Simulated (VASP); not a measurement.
## Ge2Mo: single point with PBE

The system is Ge2Mo.

```
CELL_PARAMETERS angstrom
-1.68194 1.68194 4.14705
1.68194 -1.68194 4.14705
1.68194 1.68194 -4.14705
ATOMIC_POSITIONS crystal
Mo 0.00000 0.00000 0.00000
Ge 0.33833 0.33833 0.00000
Ge 0.66167 0.66167 0.00000
```

The cell comes from a database or a generator and needn't be the stable form of this composition.

The cell isn't the ideal one: volume scaled by 1.04.

```yaml
Program: VASP 6.6.1
Task: single point
Functional: PBE
Potentials_or_basis: VASP PAW PBE potentials, release 64 (Mo_sv, Ge_d)
Cutoff: 520 eV
k_mesh: 11 × 11 × 11
Occupations: fermi-dirac, width 0.05 eV
Spin: no spin polarisation
```

```json
{
  "Pressure": "-2.4 GPa",
  "Largest force": "0.003 eV/Å",
  "Band gap on the k mesh": "none (metal or under the smearing width)"
}
```

Forces on the atoms (eV/Å):
```
Mo   0.000  0.000  0.000
Ge   0.000  0.000  0.003
Ge   0.000  0.000 -0.003
```

Stress tensor (GPa, compression positive):
```
-2.97  0.00  0.00
 0.00 -2.97  0.00
 0.00  0.00 -1.16
```

Levels at points of the mesh, in eV from the Fermi level:
```
           k point  band 18  band 19  band 20  band 21  band 22  band 23  band 24  band 25
(0.00, 0.00, 0.00)    -2.43    -2.18    -2.18     0.38     2.64     3.45     3.53     3.53
```

It took 6.9 min on 1 thread of AMD EPYC 7R43 64-Core Processor (Zen 3), on a shared host, peak memory 0.28 GiB.
